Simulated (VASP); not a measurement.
# RbGaH4 (Pnma) in VASP: electric field gradients with r2SCAN

Aim: the electric field gradients of RbGaH4 with r2SCAN.

Everything below comes from runs of VASP 6.6.1. Logs are shortened: lines on timing, memory, paths and dates and some standing lists are left out, and cuts for length are marked.

**1. The cell of the first run**

Symmetry: Pnma, No. 62, orthorhombic system. Conventional cell: a = 9.718 Å, b = 5.921 Å, c = 7.812 Å, α = 90.00°, β = 90.00°, γ = 90.00°. Rb (site symmetry m) has 12 H at 3.03 to 3.56 Å and 5 Ga at 3.85 to 3.96 Å within 4.0 Å. Within 2.1 Å of Ga (site symmetry m) lie 4 H at 1.59 to 1.61 Å. H (site symmetry m) has 1 Ga at 1.59 Å within 2.1 Å. H (site symmetry m) has 1 Ga at 1.59 Å within 2.1 Å. H (site symmetry 1) has 1 Ga at 1.61 Å within 2.1 Å.

**2. Electric field gradients, r2SCAN**

Input file POSCAR:

```
RbGaH4
1.0
    9.7178600000      0.0000000000      0.0000000000
    0.0000000000      5.9214220000      0.0000000000
    0.0000000000      0.0000000000      7.8123340000
Rb Ga H
4 4 16
Direct
    0.6825420000      0.2500000000      0.3374770000
    0.1825420000      0.2500000000      0.1625230000
    0.3174580000      0.7500000000      0.6625230000
    0.8174580000      0.7500000000      0.8374770000
    0.0621420000      0.2500000000      0.6931460000
    0.5621420000      0.2500000000      0.8068540000
    0.9378580000      0.7500000000      0.3068540000
    0.4378580000      0.7500000000      0.1931460000
    0.9115280000      0.2500000000      0.6141220000
    0.4115280000      0.2500000000      0.8858780000
    0.0884720000      0.7500000000      0.3858780000
    0.5884720000      0.7500000000      0.1141220000
    0.1795890000      0.2500000000      0.5506050000
    0.6795890000      0.2500000000      0.9493950000
    0.8204110000      0.7500000000      0.4493950000
    0.3204110000      0.7500000000      0.0506050000
    0.9181650000      0.9686640000      0.1874710000
    0.4181650000      0.5313360000      0.3125290000
    0.0818350000      0.4686640000      0.8125290000
    0.5818350000      0.0313360000      0.6874710000
    0.0818350000      0.0313360000      0.8125290000
    0.5818350000      0.4686640000      0.6874710000
    0.9181650000      0.5313360000      0.1874710000
    0.4181650000      0.9686640000      0.3125290000
```

Input file INCAR.step1:

```
PREC = Accurate
ENCUT = 520
ISMEAR = -1
SIGMA = 0.02
LREAL = Auto
LASPH = T
NELM = 100
NBANDS = 70
GGA = PE
ALGO = Normal
EDIFF = 1E-4
LWAVE = T
LCHARG = F
```

Input file INCAR.step2:

```
PREC = Accurate
ENCUT = 520
EDIFF = 1E-8
ISMEAR = -1
SIGMA = 0.02
LREAL = Auto
LASPH = T
NELM = 100
ALGO = Normal
ISIF = 2
LWAVE = F
LCHARG = F
METAGGA = R2SCAN
LMIXTAU = T
LEFG = T
NBANDS = 70
ISTART = 1
```

Input file KPOINTS:

```
regular mesh
0
Gamma
  3 5 4
```

Potentials or basis: VASP PAW PBE potentials, release 64 (Rb_sv, Ga_d, H).

Command:

```console
$ cat potpaw_PBE.64/Rb_sv/POTCAR potpaw_PBE.64/Ga_d/POTCAR potpaw_PBE.64/H/POTCAR > POTCAR
$ cp INCAR.step1 INCAR
$ mpirun -np 1 vasp_std > vasp.out
$ cp INCAR.step2 INCAR
$ mpirun -np 1 vasp_std > vasp.out
```

OUTCAR:

```text
PREC = Accurate
   ENCUT = 520
   EDIFF = 1E-8
   ISMEAR = -1
   LREAL = Auto
   LASPH = T
   NELM = 100
   ISIF = 2
   METAGGA = R2SCAN
   ISTART = 1

 ion  position               nearest neighbor table
   1  0.683  0.250  0.337-  14 3.03  17 3.06  23 3.06  18 3.07  24 3.07   9 3.10  20 3.18  22 3.18
                             6 3.85   7 3.87   7 3.87   8 3.96   8 3.96   6 4.31   2 5.05   2 5.05
   2  0.183  0.250  0.163-  13 3.03  18 3.06  24 3.06  23 3.07  17 3.07  10 3.10  19 3.18  21 3.18
                             5 3.85   8 3.87   8 3.87   7 3.96   7 3.96   5 4.31   1 5.05   1 5.05
   3  0.317  0.750  0.663-  16 3.03  19 3.06  21 3.06  20 3.07  22 3.07  11 3.10  18 3.18  24 3.18
                             8 3.85   5 3.87   5 3.87   6 3.96   6 3.96   8 4.31   4 5.05   4 5.05
   4  0.817  0.750  0.837-  15 3.03  20 3.06  22 3.06  21 3.07  19 3.07  12 3.10  17 3.18  23 3.18
                             7 3.85   6 3.87   6 3.87   5 3.96   5 3.96   7 4.31   3 5.05   3 5.05
   5  0.062  0.250  0.693-   9 1.59  13 1.59  19 1.61  21 1.61   2 3.85   3 3.87   3 3.87   4 3.96
                             4 3.96   2 4.31
   6  0.562  0.250  0.807-  10 1.59  14 1.59  20 1.61  22 1.61   1 3.85   4 3.87   4 3.87   3 3.96
                             3 3.96   1 4.31
   7  0.938  0.750  0.307-  11 1.59  15 1.59  17 1.61  23 1.61   4 3.85   1 3.87   1 3.87   2 3.96
                             2 3.96   4 4.31
   8  0.438  0.750  0.193-  12 1.59  16 1.59  18 1.61  24 1.61   3 3.85   2 3.87   2 3.87   1 3.96
                             1 3.96   3 4.31
   9  0.912  0.250  0.614-   5 1.59   1 3.10
  10  0.412  0.250  0.886-   6 1.59   2 3.10
  11  0.088  0.750  0.386-   7 1.59   3 3.10
  12  0.588  0.750  0.114-   8 1.59   4 3.10
  13  0.180  0.250  0.551-   5 1.59   2 3.03
  14  0.680  0.250  0.949-   6 1.59   1 3.03
  15  0.820  0.750  0.449-   7 1.59   4 3.03
  16  0.320  0.750  0.051-   8 1.59   3 3.03
  17  0.918  0.969  0.187-   7 1.61   1 3.06   2 3.07   4 3.18
  18  0.418  0.531  0.313-   8 1.61   2 3.06   1 3.07   3 3.18
  19  0.082  0.469  0.813-   5 1.61   3 3.06   4 3.07   2 3.18
  20  0.582  0.031  0.687-   6 1.61   4 3.06   3 3.07   1 3.18
  21  0.082  0.031  0.813-   5 1.61   3 3.06   4 3.07   2 3.18
  22  0.582  0.469  0.687-   6 1.61   4 3.06   3 3.07   1 3.18
  23  0.918  0.531  0.187-   7 1.61   1 3.06   2 3.07   4 3.18
  24  0.418  0.969  0.313-   8 1.61   2 3.06   1 3.07   3 3.18

  LATTYP: Found a simple orthorhombic cell.
 ALAT       =     5.9214220000
 B/A-ratio  =     1.3193341059
 C/A-ratio  =     1.6411362001

  Lattice vectors:

 A1 = (   0.0000000000,   5.9214220000,   0.0000000000)
 A2 = (   0.0000000000,   0.0000000000,   7.8123340000)
 A3 = (   9.7178600000,   0.0000000000,   0.0000000000)

Analysis of symmetry for initial positions (statically):
=====================================================================
 Subroutine PRICEL returns:
 Original cell was already a primitive cell.

 Routine SETGRP: Setting up the symmetry group for a
 simple orthorhombic supercell.

 Subroutine GETGRP returns: Found  8 space group operations
 (whereof  2 operations were pure point group operations)
 out of a pool of  8 trial point group operations.

The static configuration has the point symmetry S_2 .
 The point group associated with its full space group is D_2h.

Analysis of symmetry for dynamics (positions and initial velocities):
=====================================================================
 Subroutine PRICEL returns:
 Original cell was already a primitive cell.

 Routine SETGRP: Setting up the symmetry group for a
 simple orthorhombic supercell.

 Subroutine GETGRP returns: Found  8 space group operations
 (whereof  2 operations were pure point group operations)
 out of a pool of  8 trial point group operations.

The dynamic configuration has the point symmetry S_2 .
 The point group associated with its full space group is D_2h.

 Subroutine INISYM returns: Found  8 space group operations
 (whereof  2 operations are pure point group operations),
 and found     1 'primitive' translations

----------------------------------------------------------------------------------------

                                     Primitive cell

  volume of cell :     449.5494

[... 137 lines left out ...]
   NUPDOWN=      -1.0000    fix difference up-down
   EMIN   =  10.00;   EMAX   =-10.00  energy-range for DOS
   EFERMI =   0.00;   METHOD = LEGACY
   ISMEAR =    -1;   SIGMA  =   0.02  broadening in eV -4-tet -1-fermi 0-gaus
   EFERMI_NEDOS =   21; number of points for ismear=-14 and -15
   IALGO  =     38    algorithm
   IMIX   =      4    mixing-type and parameters
     AMIX     =   0.40;   BMIX     =  1.00
     AMIX_MAG =   1.60;   BMIX_MAG =  1.00
  volume/ion in A,a.u.               =      18.73       126.40
  Fermi-wavevector in a.u.,A,eV,Ry     =   1.004986  1.899149 13.741849  1.009997
  Thomas-Fermi vector in A             =   2.137637
   LORBIT       =      0    0 simple, 1 ext, 2 COOP (PROOUT), +10 PAW based schemes
   METAGGA = R2SCAN    functional components
   LHFCALC =     F    Hartree Fock is set to
   AEXX    =    0.0000 exact exchange contribution
   IVDW    =     0    specifies the selected vdW correction
   LEPSILON=     F    determine dielectric tensor
   LRPA    =     F    only Hartree local field effects (RPA)
 non-spin polarized calculation
  energy-cutoff  :      520.00
  volume of cell :      449.55
 maximum number of plane-waves:     12140
   NGX = 37   NGY = 23   NGZ = 29

 number of electron     103.9999994 magnetization

 Free energy of the ion-electron system (eV)
  ---------------------------------------------------
  ext. energy  EPLUGINS =         0.00000000
  ---------------------------------------------------
  free energy    TOTEN  =      -162.79652648 eV

  energy without entropy =     -162.79652648  energy(sigma->0) =     -162.79652648

 E-fermi :  -2.5590     XC(G=0):  -7.4098

 val. band max:       -3.0783995474   @ k =   0.0000   0.0000   0.0000
 cond. band min:       2.2378683701   @ k =   0.0000   0.0000   0.0000
 fundamental gap:      5.3162679176
 Fermi energy:        -2.5590281741

 k-point     1 :       0.0000    0.0000    0.0000
  band No.  band energies     occupation
      1     -28.5738      2.00000
      2     -28.5714      2.00000
      3     -28.5703      2.00000
      4     -28.5696      2.00000
      5     -15.0406      2.00000
      6     -15.0405      2.00000
[... 1195 lines left out ...]
     63       4.9375      0.00000
     64       4.9375      0.00000
 [bands above 64 left out]

------------------------ aborting loop because EDIFF is reached ----------------------------------------

  FORCE on cell =-STRESS in cart. coord.  units (eV):
  Direction    XX          YY          ZZ          XY          YZ          ZX
  --------------------------------------------------------------------------------------
  -------------------------------------------------------------------------------------
  Total       -3.4479163     -3.7494053     -3.5705188      0.0000000      0.0000000      0.0000000
  in kB      -12.2882445    -13.3627400    -12.7251952      0.0000000      0.0000000      0.0000000
  external PRESSURE =     -12.7920599 kB  Pullay stress =       0.0000000 kB

 VOLUME and BASIS-vectors are now :
 -----------------------------------------------------------------------------
  energy-cutoff  :      520.00
  volume of cell :      449.55
      direct lattice vectors                 reciprocal lattice vectors
     9.717860000  0.000000000  0.000000000     0.102903314  0.000000000  0.000000000
     0.000000000  5.921422000  0.000000000     0.000000000  0.168878354  0.000000000
     0.000000000  0.000000000  7.812334000     0.000000000  0.000000000  0.128002720

 POSITION                                       TOTAL-FORCE (eV/Angst)
 -----------------------------------------------------------------------------------
      6.63285      1.48036      2.63648         0.004290      0.000000     -0.000643
      1.77392      1.48036      1.26968         0.004290      0.000000      0.000643
      3.08501      4.44107      5.17585        -0.004290     -0.000000      0.000643
      7.94394      4.44107      6.54265        -0.004290     -0.000000     -0.000643
      0.60389      1.48036      5.41509         0.019638      0.000000      0.013157
      5.46282      1.48036      6.30341         0.019638     -0.000000     -0.013157
[... 16 lines left out ...]
      8.92260      3.14626      1.46459         0.005785      0.057438      0.042064
      4.06367      5.73587      2.44158         0.005785     -0.057438     -0.042064
 -----------------------------------------------------------------------------------
    total drift:                                0.000000      0.000000      0.000000

  FREE ENERGIE OF THE ION-ELECTRON SYSTEM (eV)
  ---------------------------------------------------
  free  energy   TOTEN  =      -162.7965264801 eV

  energy  without entropy=     -162.7965264801  energy(sigma->0) =     -162.79652648

 Electric field gradients (V/A^2)
---------------------------------------------------------------------
 ion       V_xx      V_yy      V_zz      V_xy      V_xz      V_yz
---------------------------------------------------------------------
   1      -4.599     4.659    -0.060    -0.000     4.111     0.000
   2      -4.599     4.659    -0.060     0.000    -4.111     0.000
   3      -4.599     4.659    -0.060    -0.000     4.111    -0.000
   4      -4.599     4.659    -0.060    -0.000    -4.111     0.000
   5     -18.546    13.743     4.803     0.000    -0.587    -0.000
   6     -18.546    13.743     4.803     0.000     0.587    -0.000
[... 16 lines left out ...]
  23      -4.291     4.386    -0.094     1.284     0.901     6.362
  24      -4.291     4.386    -0.094    -1.284    -0.901     6.362
---------------------------------------------------------------------

 Electric field gradients after diagonalization (V/A^2)
 (convention: |V_zz| > |V_xx| > |V_yy|)
----------------------------------------------------------------------
 ion       V_xx      V_yy      V_zz     asymmetry (V_yy - V_xx)/ V_zz
----------------------------------------------------------------------
   1       4.659     2.366    -7.025       0.326
   2       4.659     2.366    -7.025       0.326
   3       4.659     2.366    -7.025       0.326
   4       4.659     2.366    -7.025       0.326
   5      13.743     4.818   -18.561       0.481
   6      13.743     4.818   -18.561       0.481
[... 16 lines left out ...]
  23      -4.599    -4.475     9.074       0.014
  24      -4.599    -4.475     9.074       0.014
----------------------------------------------------------------------

           NMR quadrupolar parameters

 Cq : quadrupolar parameter    Cq=e*Q*V_zz/h
 eta: asymmetry parameters     (V_yy - V_xx)/ V_zz
 Q  : nuclear electric quadrupole moment in mb (millibarn)
----------------------------------------------------------------------
 ion       Cq(MHz)       eta       Q (mb)
----------------------------------------------------------------------
   1      -0.017       0.326       1.000
   2      -0.017       0.326       1.000
   3      -0.017       0.326       1.000
   4      -0.017       0.326       1.000
   5      -0.045       0.481       1.000
   6      -0.045       0.481       1.000
[... 16 lines left out ...]
  23       0.022       0.014       1.000
  24       0.022       0.014       1.000
----------------------------------------------------------------------
```

Wall time 40 min (1 thread of AMD EPYC 9R45 (Zen 5), shared host); peak memory 0.71 GiB.

What came out:

```yaml
Free_energy: -162.7965 eV
Pressure: -1.3 GPa
Largest_force: 0.071 eV/Å
Band_gap_on_the_k_mesh: 5.32 eV, direct
```

Forces in eV/Å, atoms in the order of the input:
```
Rb   0.004  0.000 -0.001
Rb   0.004  0.000  0.001
Rb  -0.004  0.000  0.001
Rb  -0.004  0.000 -0.001
Ga   0.020  0.000  0.013
Ga   0.020  0.000 -0.013
Ga  -0.020  0.000 -0.013
Ga  -0.020  0.000  0.013
H    0.048  0.000  0.021
H    0.048  0.000 -0.021
H   -0.048  0.000 -0.021
H   -0.048  0.000  0.021
H   -0.048  0.000  0.046
H   -0.048  0.000 -0.046
H    0.048  0.000 -0.046
H    0.048  0.000  0.046
H    0.006 -0.057  0.042
H    0.006  0.057 -0.042
H   -0.006 -0.057 -0.042
H   -0.006  0.057  0.042
H   -0.006  0.057 -0.042
H   -0.006 -0.057  0.042
H    0.006  0.057  0.042
H    0.006 -0.057 -0.042
```

Stress tensor (GPa, compression positive):
```
-1.23  0.00  0.00
 0.00 -1.34  0.00
 0.00  0.00 -1.27
```

Electric field gradients, principal values (V/Å²):
| atom | least | middle | greatest (by size) |
| --- | --- | --- | --- |
| 1 Rb | 2.366 | 4.659 | -7.025 |
| 2 Rb | 2.366 | 4.659 | -7.025 |
| 3 Rb | 2.366 | 4.659 | -7.025 |
| 4 Rb | 2.366 | 4.659 | -7.025 |
| 5 Ga | 4.818 | 13.743 | -18.561 |
| 6 Ga | 4.818 | 13.743 | -18.561 |
| 7 Ga | 4.818 | 13.743 | -18.561 |
| 8 Ga | 4.818 | 13.743 | -18.561 |
| 9 H | -5.114 | -5.152 | 10.266 |
| 10 H | -5.114 | -5.152 | 10.266 |
| 11 H | -5.114 | -5.152 | 10.266 |
| 12 H | -5.114 | -5.152 | 10.266 |
| 13 H | -4.898 | -4.903 | 9.801 |
| 14 H | -4.898 | -4.903 | 9.801 |
| 15 H | -4.898 | -4.903 | 9.801 |
| 16 H | -4.898 | -4.903 | 9.801 |
| 17 H | -4.475 | -4.599 | 9.074 |
| 18 H | -4.475 | -4.599 | 9.074 |
| 19 H | -4.475 | -4.599 | 9.074 |
| 20 H | -4.475 | -4.599 | 9.074 |
| 21 H | -4.475 | -4.599 | 9.074 |
| 22 H | -4.475 | -4.599 | 9.074 |
| 23 H | -4.475 | -4.599 | 9.074 |
| 24 H | -4.475 | -4.599 | 9.074 |

Caveat: without QUAD_EFG the Cq values of the log hold for a quadrupole moment of 1 mb, not for the nuclei; the PAW data sets were made with another functional, which shifts forces and pressure a little. A k mesh can miss the band edges.
